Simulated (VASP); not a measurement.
# LuTl3 (P1) in VASP: further runs, part 2 of 2

VASP 6.6.1. The steps go on from the part before.

**3. Single point, r2SCAN**

The input, POSCAR:

```
LuTl3
1.0
    4.6432500000      0.0055200000      0.0483600000
    0.0055200000      4.4738100000      0.0188300000
    0.0483600000      0.0188300000      4.6512300000
Lu Tl
1 3
Direct
    0.0078200000      0.9957900000      0.9897800000
    0.0081911921      0.5096645113      0.5106448809
    0.4989800000      0.9968400000      0.5132400000
    0.4985100000      0.4842200000      0.9845300000
```

The input, INCAR.step1:

```
SYSTEM = LuTl3
  PREC = Accurate
  ENCUT = 520
  ISMEAR = -1
  SIGMA = 0.15
  LREAL = .FALSE.
  LASPH = .TRUE.
  NELM = 100
  NBANDS = 40
  GGA = PE
  ALGO = Normal
  EDIFF = 1E-4
  LWAVE = .TRUE.
  LCHARG = .FALSE.
```

The input, INCAR.step2:

```
SYSTEM = LuTl3
  PREC = Accurate
  ENCUT = 520
  EDIFF = 1E-6
  ISMEAR = -1
  SIGMA = 0.15
  LREAL = .FALSE.
  LASPH = .TRUE.
  NELM = 100
  ALGO = Normal
  ISIF = 2
  LWAVE = .FALSE.
  LCHARG = .FALSE.
  METAGGA = R2SCAN
  LMIXTAU = .TRUE.
  NBANDS = 40
  ISTART = 1
```

The input, KPOINTS:

```
Automatic mesh
0
G
  4 4 4
  0 0 0
```

Potentials or basis: VASP PAW PBE potentials, release 64 (Lu, Tl_d).

Launch:

```bash
$ cat potpaw_PBE.64/Lu/POTCAR potpaw_PBE.64/Tl_d/POTCAR > POTCAR
$ cp INCAR.step1 INCAR
$ mpirun -np 1 vasp_std > vasp.out
$ cp INCAR.step2 INCAR
$ mpirun -np 1 vasp_std > vasp.out
```

OUTCAR:

```text
SYSTEM = LuTl3
   PREC = Accurate
   ENCUT = 520
   EDIFF = 1E-6
   ISMEAR = -1
   LREAL = .FALSE.
   LASPH = .TRUE.
   NELM = 100
   ISIF = 2
   METAGGA = R2SCAN
   ISTART = 1

 ion  position               nearest neighbor table
   1  0.008  0.996  0.990-   2 3.13   3 3.15   4 3.16   2 3.19   4 3.22   4 3.23   2 3.24   3 3.27
                             4 3.30   2 3.35   3 3.36   3 3.37
   2  0.008  0.510  0.511-   1 3.13   3 3.16   1 3.19   4 3.20   4 3.20   3 3.21   3 3.23   1 3.24
                             3 3.30   4 3.31   1 3.35   4 3.44
   3  0.499  0.997  0.513-   4 3.10   1 3.15   2 3.16   4 3.16   2 3.21   2 3.23   1 3.27   4 3.27
                             2 3.30   1 3.36   1 3.37   4 3.38
   4  0.499  0.484  0.985-   3 3.10   3 3.16   1 3.16   2 3.20   2 3.20   1 3.22   1 3.23   3 3.27
                             1 3.30   2 3.31   3 3.38   2 3.44

  LATTYP: Found a triclinic cell.
 ALAT       =     4.6435051117
 B/A-ratio  =     1.4006261172
 C/A-ratio  =     1.7183438167
 COS(alpha) =     0.0008933569
 COS(beta)  =     0.5927070115
 COS(gamma) =     0.6990797337

  Lattice vectors:

 A1 = (  -4.6432500000,  -0.0055200000,  -0.0483600000)
 A2 = (  -4.5948900000,   0.0133100000,   4.6028700000)
[... 179 lines left out ...]

 E-fermi :   7.4017     XC(G=0): -12.1258

 val. band max:        7.2974113198   @ k =   0.5000   0.0000   0.5000
 cond. band min:       7.4376266528   @ k =   0.2500   0.5000   0.2500
 fundamental gap:      0.1402153330
 Fermi energy:         7.4016866586

 k-point     1 :       0.0000    0.0000    0.0000
  band No.  band energies     occupation
      1     -51.4366      2.00000
      2     -21.4703      2.00000
      3     -21.4580      2.00000
      4     -21.4326      2.00000
      5      -5.6223      2.00000
      6      -5.6025      2.00000
[... 1021 lines left out ...]
     39      13.5023      0.00000
     40      13.5674      0.00000

 [... further k-points ...]

------------------------ aborting loop because EDIFF is reached ----------------------------------------

  FORCE on cell =-STRESS in cart. coord.  units (eV):
  Direction    XX          YY          ZZ          XY          YZ          ZX
  --------------------------------------------------------------------------------------
  -------------------------------------------------------------------------------------
  Total        2.6519556      3.7656193      2.6148043      0.0135369     -0.0054218     -0.1565170
  in kB       43.9809330     62.4503096     43.3648034      0.2245003     -0.0899176     -2.5957308
  external PRESSURE =      49.9320153 kB  Pullay stress =       0.0000000 kB

 VOLUME and BASIS-vectors are now :
 -----------------------------------------------------------------------------
  energy-cutoff  :      520.00
  volume of cell :       96.61
      direct lattice vectors                 reciprocal lattice vectors
     4.643250000  0.005520000  0.048360000     0.215390010 -0.000256337 -0.002238426
     0.005520000  4.473810000  0.018830000    -0.000256337  0.223527241 -0.000902261
     0.048360000  0.018830000  4.651230000    -0.002238426 -0.000902261  0.215023819

 POSITION                                       TOTAL-FORCE (eV/Angst)
 -----------------------------------------------------------------------------------
      0.08967      4.47366      4.62282        -0.257984      0.034279      0.591341
      0.06554      2.28980      2.38512        -0.181223     -0.230400     -0.543432
      2.34721      4.47209      2.43010         0.240211      0.005352     -0.607110
      2.36499      2.18760      4.61250         0.198995      0.190768      0.559201
 -----------------------------------------------------------------------------------
    total drift:                                0.000412      0.021569      0.018251

  FREE ENERGIE OF THE ION-ELECTRON SYSTEM (eV)
  ---------------------------------------------------
  free  energy   TOTEN  =      -198.2857976100 eV

  energy  without entropy=     -198.1848608693  energy(sigma->0) =     -198.23532924
```

OUTCAR.step1:

```text
SYSTEM = LuTl3
   PREC = Accurate
   ENCUT = 520
   ISMEAR = -1
   LREAL = .FALSE.
   LASPH = .TRUE.
[... 1269 lines left out ...]
      0.06554      2.28980      2.38512        -0.193048     -0.235929     -0.555916
      2.34721      4.47209      2.43010         0.247921      0.011428     -0.626764
      2.36499      2.18760      4.61250         0.204423      0.206552      0.602106
 -----------------------------------------------------------------------------------
    total drift:                                0.001432     -0.000507     -0.003622

  FREE ENERGIE OF THE ION-ELECTRON SYSTEM (eV)
  ---------------------------------------------------
  free  energy   TOTEN  =       -11.5175323157 eV

  energy  without entropy=      -11.4097171003  energy(sigma->0) =      -11.46362471
```

Wall time 3.2 min (1 thread of Intel Xeon 6975P-C (Granite Rapids), shared host); peak memory 0.3 GiB.

What came out:

```yaml
Free_energy: -198.2858 eV
Pressure: 5.0 GPa
Largest_force: 0.653 eV/Å
Band_gap_on_the_k_mesh: zero (bands 32 and 33 overlap by 3.33 eV)
```

Forces on the atoms (eV/Å):
```
Lu  -0.258  0.034  0.591
Tl  -0.181 -0.230 -0.543
Tl   0.240  0.005 -0.607
Tl   0.199  0.191  0.559
```

Stress tensor (GPa, compression positive):
```
 4.40  0.02 -0.26
 0.02  6.25 -0.01
-0.26 -0.01  4.34
```

Levels at points of the mesh, in eV from the Fermi level:
```tsv
k point	band 30	band 31	band 32	band 33	band 34	band 35
(0.00, 0.00, 0.00)	-2.11	-2.04	-1.62	2.48	2.63	2.66
(0.50, 0.00, 0.00)	-1.59	-1.28	-0.85	0.79	1.46	1.86
(0.00, 0.50, 0.00)	-1.60	-1.49	-0.97	0.89	1.51	1.64
(0.50, 0.50, 0.00)	-4.44	-0.44	-0.25	1.01	2.18	2.29
(0.00, 0.00, 0.50)	-1.62	-1.29	-0.80	0.80	1.46	1.89
(0.50, 0.00, 0.50)	-4.47	-0.20	-0.10	1.66	2.19	2.47
(0.00, 0.50, 0.50)	-4.42	-0.47	-0.25	1.05	2.14	2.33
(0.50, 0.50, 0.50)	-3.81	-3.11	-2.96	-2.91	1.48	3.24
```

Caveat: the cell stands under pressure; the PAW data sets were made with another functional, which shifts forces and pressure a little; spin-orbit coupling is left out, which moves the levels of the heavy elements.

The gap in the log of VASP goes by the Fermi energy; the results here count the filled bands.